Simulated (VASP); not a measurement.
# YTe (R-3m) in VASP: further runs

The runs below take YTe through single point, with r2SCAN.

Everything below comes from runs of VASP 6.6.1. Logs are shortened: lines on timing, memory, paths and dates and some standing lists are left out, and cuts for length are marked.

## (1) The cell of the first run

The structure is trigonal, space group R-3m (No. 166). Conventional cell: a = 4.056 Å, b = 4.056 Å, c = 11.921 Å, α = 90.00°, β = 90.00°, γ = 120.00°. Within 4.1 Å of Y (site symmetry -3m) lie 6 Te at 3.07 Å and 6 Y at 4.06 Å. Within 4.1 Å of Te (site symmetry -3m) lie 6 Y at 3.07 Å and 6 Te at 4.06 Å.

## (2) Single point, r2SCAN

Input file POSCAR:

```
YTe
1.0
    0.3823743064      3.2501816044      3.2501816044
    3.2501816044      0.3823743064      3.2501816044
    3.2501816044      3.2501816044      0.3823743064
Y Te
1 1
Direct
    0.0000000000      0.0000000000      0.0000000000
    0.5000000000      0.5000000000      0.5000000000
```

Input file INCAR.step1:

```
  PREC = Accurate
  ENCUT = 520
  ISMEAR = 0
  SIGMA = 0.15
  LREAL = F
  LASPH = T
  NELM = 60
  NBANDS = 16
  GGA = PE
  ALGO = Normal
  EDIFF = 1E-4
  LWAVE = T
  LCHARG = F
```

Input file INCAR.step2:

```
  PREC = Accurate
  ENCUT = 520
  EDIFF = 1E-6
  ISMEAR = 0
  SIGMA = 0.15
  LREAL = F
  LASPH = T
  NELM = 60
  ALGO = Normal
  ISIF = 2
  LWAVE = F
  LCHARG = F
  METAGGA = R2SCAN
  LMIXTAU = T
  NBANDS = 16
  ISTART = 1
```

Input file KPOINTS:

```
Automatic mesh
0
Gamma
  16 16 16
```

Potentials or basis: VASP PAW PBE potentials, release 64 (Y_sv, Te).

On the command line:

```
$ cat potpaw_PBE.64/Y_sv/POTCAR potpaw_PBE.64/Te/POTCAR > POTCAR
$ cp INCAR.step1 INCAR
$ mpirun -np 1 vasp_std > vasp.out
$ cp INCAR.step2 INCAR
$ mpirun -np 1 vasp_std > vasp.out
```

OUTCAR:

```text
PREC = Accurate
   ENCUT = 520
   EDIFF = 1E-6
   ISMEAR = 0
   LREAL = F
   LASPH = T
   NELM = 60
   ISIF = 2
   METAGGA = R2SCAN
   ISTART = 1

 ion  position               nearest neighbor table
   1  0.000  0.000  0.000-   2 3.07   2 3.07   2 3.07   2 3.07   2 3.07   2 3.07
   2  0.500  0.500  0.500-   1 3.07   1 3.07   1 3.07   1 3.07   1 3.07   1 3.07

  LATTYP: Found a trigonal (rhomboedric) cell.
 ALAT       =     4.6123281576
 COS(alpha) =     0.6134020619

  Lattice vectors:

 A1 = (   0.3823743064,   3.2501816044,   3.2501816044)
 A2 = (   3.2501816044,   0.3823743064,   3.2501816044)
 A3 = (   3.2501816044,   3.2501816044,   0.3823743064)

Analysis of symmetry for initial positions (statically):
=====================================================================
 Subroutine PRICEL returns:
 Original cell was already a primitive cell.

 Routine SETGRP: Setting up the symmetry group for a
 trigonal (rhombohedral) supercell.

 Subroutine GETGRP returns: Found 12 space group operations
 (whereof 12 operations were pure point group operations)
 out of a pool of 12 trial point group operations.

The static configuration has the point symmetry D_3d.

Analysis of symmetry for dynamics (positions and initial velocities):
=====================================================================
 Subroutine PRICEL returns:
 Original cell was already a primitive cell.

 Routine SETGRP: Setting up the symmetry group for a
 trigonal (rhombohedral) supercell.

 Subroutine GETGRP returns: Found 12 space group operations
 (whereof 12 operations were pure point group operations)
 out of a pool of 12 trial point group operations.

The dynamic configuration has the point symmetry D_3d.

 Subroutine INISYM returns: Found 12 space group operations
 (whereof 12 operations are pure point group operations),
 and found     1 'primitive' translations

----------------------------------------------------------------------------------------

                                     Primitive cell

  volume of cell :      56.6058

  direct lattice vectors                    reciprocal lattice vectors
     0.382374306  3.250181604  3.250181604    -0.184035300  0.164663164  0.164663164
     3.250181604  0.382374306  3.250181604     0.164663164 -0.184035300  0.164663164
     3.250181604  3.250181604  0.382374306     0.164663164  0.164663164 -0.184035300

  length of vectors
     4.612328158  4.612328158  4.612328158     0.296811231  0.296811231  0.296811231

  position of ions in fractional coordinates (direct lattice)
     0.000000000  0.000000000  0.000000000
     0.500000000  0.500000000  0.500000000

  ion indices of the primitive-cell ions
   primitive index   ion index
                 1           1
                 2           2

----------------------------------------------------------------------------------------

 KPOINTS: Automatic mesh

Automatic generation of k-mesh.
 Grid dimensions read from file:
 generate k-points for:   16   16   16

 Generating k-lattice:

  Cartesian coordinates                     Fractional coordinates (reciprocal lattice)
    -0.011502206  0.010291448  0.010291448     0.062500000  0.000000000 -0.000000000
     0.010291448 -0.011502206  0.010291448     0.000000000  0.062500000 -0.000000000
     0.010291448  0.010291448 -0.011502206     0.000000000  0.000000000  0.062500000

  Length of vectors
     0.018550702  0.018550702  0.018550702

  Shift w.r.t. Gamma in fractional coordinates (k-lattice)
     0.000000000  0.000000000  0.000000000

 Subroutine IBZKPT returns following result:
 ===========================================

 Found    417 irreducible k-points:

 Following reciprocal coordinates:
            Coordinates               Weight
  0.000000  0.000000  0.000000      1.000000
  0.062500  0.000000 -0.000000      6.000000
  0.125000  0.000000 -0.000000      6.000000
  0.187500 -0.000000  0.000000      6.000000
  0.250000  0.000000 -0.000000      6.000000
  0.312500  0.000000  0.000000      6.000000
[... 16 lines left out ...]
 -0.125000  0.062500 -0.000000     12.000000
 -0.062500  0.062500  0.000000      6.000000
 [... further k-points ...]
   k-points           NKPTS =    417   k-points in BZ     NKDIM =    417   number of bands    NBANDS=     16
   number of dos      NEDOS =    301   number of ions     NIONS =      2
   total plane-waves  NPLWV =  46656
   dimension x,y,z NGX =    36 NGY =   36 NGZ =   36
   dimension x,y,z NGXF=    72 NGYF=   72 NGZF=   72
   ions per type =               1   1
   NGX,Y,Z   is equivalent  to a cutoff of  12.98, 12.98, 12.98 a.u.
   NGXF,Y,Z  is equivalent  to a cutoff of  25.95, 25.95, 25.95 a.u.
 SYSTEM =  unknown system
   PREC   = accura    normal or accurate (medium, high low for compatibility)
   ISTART =      1    job   : 0-new  1-cont  2-samecut
   ICHARG =      0    charge: 1-file 2-atom 10-const
   ISPIN  =      1    spin polarized calculation?
   LNONCOLLINEAR =      F non collinear calculations
   LSORBIT =      F    spin-orbit coupling
   LASPH  =      T    aspherical Exc in radial PAW
   ENCUT  =  520.0 eV  38.22 Ry    6.18 a.u.   8.58  8.58  8.58*2*pi/ulx,y,z
   NELM   =     60;   NELMIN=  2; NELMDL=  0     # of ELM steps
   EDIFF  = 0.1E-05   stopping-criterion for ELM
   LREAL  =      F    real-space projection
   EDIFFG = 0.1E-04   stopping-criterion for IOM
   NSW    =      0    number of steps for IOM
   IBRION =     -1    ionic relax: 0-MD 1-quasi-New 2-CG
   NFREE  =      0    steps in history (QN), initial steepest desc. (CG)
   ISIF   =      2    stress and relaxation
   ISYM   =      2    0-nonsym 1-usesym 2-fastsym
   POTIM  = 0.5000    time-step for ionic-motion
   TEBEG  =    0.0;   TEEND  =   0.0 temperature during run
   PSTRESS=    0.0 pullay stress
   NELECT =      17.0000    total number of electrons
   NUPDOWN=      -1.0000    fix difference up-down
   EMIN   =  10.00;   EMAX   =-10.00  energy-range for DOS
   EFERMI =   0.00;   METHOD = LEGACY
   ISMEAR =     0;   SIGMA  =   0.15  broadening in eV -4-tet -1-fermi 0-gaus
   EFERMI_NEDOS =   21; number of points for ismear=-14 and -15
   IALGO  =     38    algorithm
   IMIX   =      4    mixing-type and parameters
     AMIX     =   0.40;   BMIX     =  1.00
     AMIX_MAG =   1.60;   BMIX_MAG =  1.00
  volume/ion in A,a.u.               =      28.30       191.00
  Fermi-wavevector in a.u.,A,eV,Ry     =   1.096320  2.071745 16.353088  1.201918
  Thomas-Fermi vector in A             =   2.232660
   LORBIT       =      0    0 simple, 1 ext, 2 COOP (PROOUT), +10 PAW based schemes
   METAGGA = R2SCAN    functional components
   LHFCALC =     F    Hartree Fock is set to
   AEXX    =    0.0000 exact exchange contribution
   IVDW    =     0    specifies the selected vdW correction
   LEPSILON=     F    determine dielectric tensor
   LRPA    =     F    only Hartree local field effects (RPA)
 non-spin polarized calculation
 Gauss-broadening in eV      SIGMA  =   0.15
  energy-cutoff  :      520.00
  volume of cell :       56.61
 maximum number of plane-waves:      1551
   NGX = 17   NGY = 17   NGZ = 17

 number of electron      17.0000000 magnetization

 Free energy of the ion-electron system (eV)
  ---------------------------------------------------
  ext. energy  EPLUGINS =         0.00000000
  ---------------------------------------------------
  free energy    TOTEN  =       -48.65671939 eV

  energy without entropy =      -48.64626234  energy(sigma->0) =      -48.65149086

 E-fermi :   7.1384     XC(G=0): -10.4062

 val. band max:        7.1320348567   @ k =   0.3125   0.0625   0.0625
 cond. band min:       7.1481928271   @ k =  -0.1875   0.3125   0.1250
 fundamental gap:      0.0161579704
 Fermi energy:         7.1383666308

 k-point     1 :       0.0000    0.0000    0.0000
  band No.  band energies     occupation
      1     -38.3350      2.00000
      2     -17.7215      2.00000
      3     -17.6265      2.00000
      4     -17.6265      2.00000
      5      -6.7388      2.00000
      6       3.8313      2.00000
[... 8 lines left out ...]
     15      13.0787      0.00000
     16      16.6094      0.00000

 k-point     2 :       0.0625    0.0000   -0.0000
  band No.  band energies     occupation
      1     -38.3345      2.00000
      2     -17.7212      2.00000
      3     -17.6335      2.00000
      4     -17.6275      2.00000
      5      -6.6977      2.00000
      6       3.7132      2.00000
[... 8 lines left out ...]
     15      13.2530      0.00000
     16      16.2478      0.00000

 k-point     3 :       0.1250    0.0000   -0.0000
  band No.  band energies     occupation
      1     -38.3333      2.00000
      2     -17.7205      2.00000
      3     -17.6531      2.00000
      4     -17.6304      2.00000
      5      -6.5777      2.00000
      6       3.4234      2.00000
[... 8 lines left out ...]
     15      13.6879      0.00000
     16      15.3843      0.00000

 k-point     4 :       0.1875   -0.0000    0.0000
  band No.  band energies     occupation
      1     -38.3315      2.00000
      2     -17.7210      2.00000
      3     -17.6807      2.00000
      4     -17.6348      2.00000
      5      -6.3892      2.00000
      6       3.0449      2.00000
[... 8 lines left out ...]
     15      13.9380      0.00000
     16      14.7792      0.00000
[... 324 lines left out ...]
 k-point    22 :      -0.1875    0.0625    0.0000
  band No.  band energies     occupation
      1     -38.3303      2.00000
      2     -17.7190      2.00000
      3     -17.6971      2.00000
      4     -17.6404      2.00000
      5      -6.2763      2.00000
      6       2.7863      2.00000
[... 8 lines left out ...]
     15      13.9838      0.00000
     16      14.9843      0.00000

 k-point    23 :      -0.1250    0.0625   -0.0000
  band No.  band energies     occupation
      1     -38.3323      2.00000
      2     -17.7175      2.00000
      3     -17.6696      2.00000
      4     -17.6348      2.00000
      5      -6.4820      2.00000
      6       3.3065      2.00000
[... 8 lines left out ...]
     15      13.9825      0.00000
     16      15.4038      0.00000

 k-point    24 :      -0.0625    0.0625    0.0000
  band No.  band energies     occupation
      1     -38.3338      2.00000
      2     -17.7193      2.00000
      3     -17.6461      2.00000
      4     -17.6303      2.00000
      5      -6.6269      2.00000
      6       3.5865      2.00000
[... 8 lines left out ...]
     15      13.5496      0.00000
     16      16.0904      0.00000

 [... further k-points ...]
[... 5 lines left out ...]
  --------------------------------------------------------------------------------------
  -------------------------------------------------------------------------------------
  Total        0.8341692      0.8341692      0.8341692     -0.5653096     -0.5653096     -0.5653096
  in kB       23.6104137     23.6104137     23.6104137    -16.0005833    -16.0005833    -16.0005833
  external PRESSURE =      23.6104137 kB  Pullay stress =       0.0000000 kB

 VOLUME and BASIS-vectors are now :
 -----------------------------------------------------------------------------
  energy-cutoff  :      520.00
  volume of cell :       56.61
      direct lattice vectors                 reciprocal lattice vectors
     0.382374306  3.250181604  3.250181604    -0.184035300  0.164663164  0.164663164
     3.250181604  0.382374306  3.250181604     0.164663164 -0.184035300  0.164663164
     3.250181604  3.250181604  0.382374306     0.164663164  0.164663164 -0.184035300

 POSITION                                       TOTAL-FORCE (eV/Angst)
 -----------------------------------------------------------------------------------
      0.00000      0.00000      0.00000         0.000000      0.000000      0.000000
      3.44137      3.44137      3.44137        -0.000000     -0.000000     -0.000000
 -----------------------------------------------------------------------------------
    total drift:                               -0.000000      0.000000      0.000000

  FREE ENERGIE OF THE ION-ELECTRON SYSTEM (eV)
  ---------------------------------------------------
  free  energy   TOTEN  =       -48.6567193914 eV

  energy  without entropy=      -48.6462623364  energy(sigma->0) =      -48.65149086
```

Run time: 27 min. Hardware: 1 thread of Intel Xeon 8259CL, shared host; peak memory 0.58 GiB.

What came out:

```yaml
Free_energy: -48.6567 eV
Pressure: 2.4 GPa
Band_gap_on_the_k_mesh: zero (an odd number of electrons rules out a gap without spin polarisation)
```

Stress tensor (GPa, compression positive):
```
 2.36 -1.60 -1.60
-1.60  2.36 -1.60
-1.60 -1.60  2.36
```

Caveat: the PAW data sets were made with another functional, which shifts forces and pressure a little; spin-orbit coupling is left out, which moves the levels of the heavy elements.

## (3) Single point, r2SCAN

Input file POSCAR:

```
YTe
1.0
    1.1916101343      3.7450604222      3.7450604222
    3.7450604222      1.1916101343      3.7450604222
    3.7450604222      3.7450604222      1.1916101343
Y Te
1 1
Direct
    0.0000000000      0.0000000000      0.0000000000
    0.5000000000      0.5000000000      0.5000000000
```

Input file INCAR.step1:

```
SYSTEM = YTe
PREC = Accurate ; ENCUT = 520
ISMEAR = 0 ; SIGMA = 0.15
LREAL = .False. ; LASPH = .True.
NELM = 80 ; NBANDS = 16
GGA = PE ; ALGO = Normal
EDIFF = 1E-4 ; LWAVE = .True.
LCHARG = .False.
```

Input file INCAR.step2:

```
SYSTEM = YTe
PREC = Accurate ; ENCUT = 520
EDIFF = 1E-6 ; ISMEAR = 0
SIGMA = 0.15 ; LREAL = .False.
LASPH = .True. ; NELM = 80
ALGO = Normal ; ISIF = 2
LWAVE = .False. ; LCHARG = .False.
METAGGA = R2SCAN ; LMIXTAU = .True.
NBANDS = 16 ; ISTART = 1
```

Input file KPOINTS:

```
Automatic mesh
0
Gamma
  16 16 16
  0 0 0
```

Potentials or basis: VASP PAW PBE potentials, release 64 (Y_sv, Te).

On the command line:

```
$ cat potpaw_PBE.64/Y_sv/POTCAR potpaw_PBE.64/Te/POTCAR > POTCAR
$ cp INCAR.step1 INCAR
$ mpirun -np 1 vasp_std > vasp.out
$ cp INCAR.step2 INCAR
$ mpirun -np 1 vasp_std > vasp.out
```

OUTCAR:

```text
SYSTEM = YTe
   PREC = Accurate
   ENCUT = 520
   EDIFF = 1E-6
   ISMEAR = 0
   LREAL = .False.
   LASPH = .True.
   NELM = 80
   ISIF = 2
   METAGGA = R2SCAN
   ISTART = 1

 ion  position               nearest neighbor table
   1  0.000  0.000  0.000-   2 3.26   2 3.26   2 3.26   2 3.26   2 3.26   2 3.26
   2  0.500  0.500  0.500-   1 3.26   1 3.26   1 3.26   1 3.26   1 3.26   1 3.26

  LATTYP: Found a trigonal (rhomboedric) cell.
 ALAT       =     5.4287097771
 COS(alpha) =     0.7787610619

  Lattice vectors:

 A1 = (   1.1916101343,   3.7450604222,   3.7450604222)
 A2 = (   3.7450604222,   1.1916101343,   3.7450604222)
 A3 = (   3.7450604222,   3.7450604222,   1.1916101343)

Analysis of symmetry for initial positions (statically):
=====================================================================
 Subroutine PRICEL returns:
 Original cell was already a primitive cell.

 Routine SETGRP: Setting up the symmetry group for a
 trigonal (rhombohedral) supercell.

 Subroutine GETGRP returns: Found 12 space group operations
 (whereof 12 operations were pure point group operations)
 out of a pool of 12 trial point group operations.

The static configuration has the point symmetry D_3d.

[... 156 lines left out ...]
  free energy    TOTEN  =       -47.38560366 eV

  energy without entropy =      -47.36334179  energy(sigma->0) =      -47.37447272

 E-fermi :   6.2019     XC(G=0): -10.5300

 val. band max:        6.1990083287   @ k =   0.3125   0.3125   0.2500
 cond. band min:       6.2058731593   @ k =   0.5000   0.5000   0.4375
 fundamental gap:      0.0068648306
 Fermi energy:         6.2018962532

 k-point     1 :       0.0000    0.0000    0.0000
  band No.  band energies     occupation
      1     -38.4926      2.00000
      2     -17.8657      2.00000
      3     -17.6223      2.00000
      4     -17.6223      2.00000
      5      -6.8226      2.00000
      6       2.3707      2.00000
[... 433 lines left out ...]
      3     -17.6724      2.00000
      4     -17.6340      2.00000
      5      -6.6662      2.00000
      6       2.3624      2.00000
[... 8 lines left out ...]
     15      14.6646      0.00000
     16      14.9273      0.00000

 [... further k-points ...]
[... 5 lines left out ...]
  --------------------------------------------------------------------------------------
  -------------------------------------------------------------------------------------
  Total        0.4013177      0.4013177      0.4013177     -2.6206398     -2.6206398     -2.6206398
  in kB       11.3589382     11.3589382     11.3589382    -74.1748677    -74.1748677    -74.1748677
  external PRESSURE =      11.3589382 kB  Pullay stress =       0.0000000 kB

 VOLUME and BASIS-vectors are now :
 -----------------------------------------------------------------------------
  energy-cutoff  :      520.00
  volume of cell :       56.61
      direct lattice vectors                 reciprocal lattice vectors
     1.191610134  3.745060422  3.745060422    -0.222689846  0.168937124  0.168937124
     3.745060422  1.191610134  3.745060422     0.168937124 -0.222689846  0.168937124
     3.745060422  3.745060422  1.191610134     0.168937124  0.168937124 -0.222689846

 POSITION                                       TOTAL-FORCE (eV/Angst)
 -----------------------------------------------------------------------------------
      0.00000      0.00000      0.00000        -0.000000      0.000000     -0.000000
      4.34087      4.34087      4.34087         0.000000     -0.000000      0.000000
 -----------------------------------------------------------------------------------
    total drift:                                0.000000     -0.000000     -0.000000

  FREE ENERGIE OF THE ION-ELECTRON SYSTEM (eV)
  ---------------------------------------------------
  free  energy   TOTEN  =       -47.3856036632 eV

  energy  without entropy=      -47.3633417859  energy(sigma->0) =      -47.37447272
```

OSZICAR.step1:

```text
N       E                     dE             d eps       ncg     rms          rms(c)
DAV:   1     0.540019250712E+02    0.54002E+02   -0.75262E+03 13352   0.939E+02
DAV:   2    -0.853434288459E+01   -0.62536E+02   -0.59201E+02 18280   0.189E+02
DAV:   3    -0.114624981903E+02   -0.29282E+01   -0.28921E+01 18544   0.303E+01
DAV:   4    -0.115427254016E+02   -0.80227E-01   -0.80156E-01 17416   0.522E+00
DAV:   5    -0.115440416899E+02   -0.13163E-02   -0.13163E-02 18168   0.600E-01    0.189E+01
DAV:   6    -0.111163325872E+02    0.42771E+00   -0.64487E-01 17424   0.458E+00    0.151E+01
DAV:   7    -0.110847494693E+02    0.31583E-01   -0.11650E-01 15552   0.189E+00    0.519E+00
DAV:   8    -0.110841266455E+02    0.62282E-03   -0.21112E-02 20752   0.873E-01    0.514E-01
DAV:   9    -0.110836288096E+02    0.49784E-03   -0.27652E-03 14280   0.343E-01    0.203E-01
DAV:  10    -0.110836609034E+02   -0.32094E-04   -0.43286E-04 18080   0.146E-01
   1 F= -.11083661E+02 E0= -.11071915E+02  d E =-.234924E-01
```

Wall time 58 min (1 thread of Intel Xeon 8259CL, shared host); peak memory 0.63 GiB.

What came out:

```yaml
Free_energy: -47.3856 eV
Pressure: 1.1 GPa
Band_gap_on_the_k_mesh: zero (an odd number of electrons rules out a gap without spin polarisation)
```

Stress tensor (GPa, compression positive):
```
 1.14 -7.42 -7.42
-7.42  1.14 -7.42
-7.42 -7.42  1.14
```

Caveat: the PAW data sets were made with another functional, which shifts forces and pressure a little; spin-orbit coupling is left out, which moves the levels of the heavy elements.
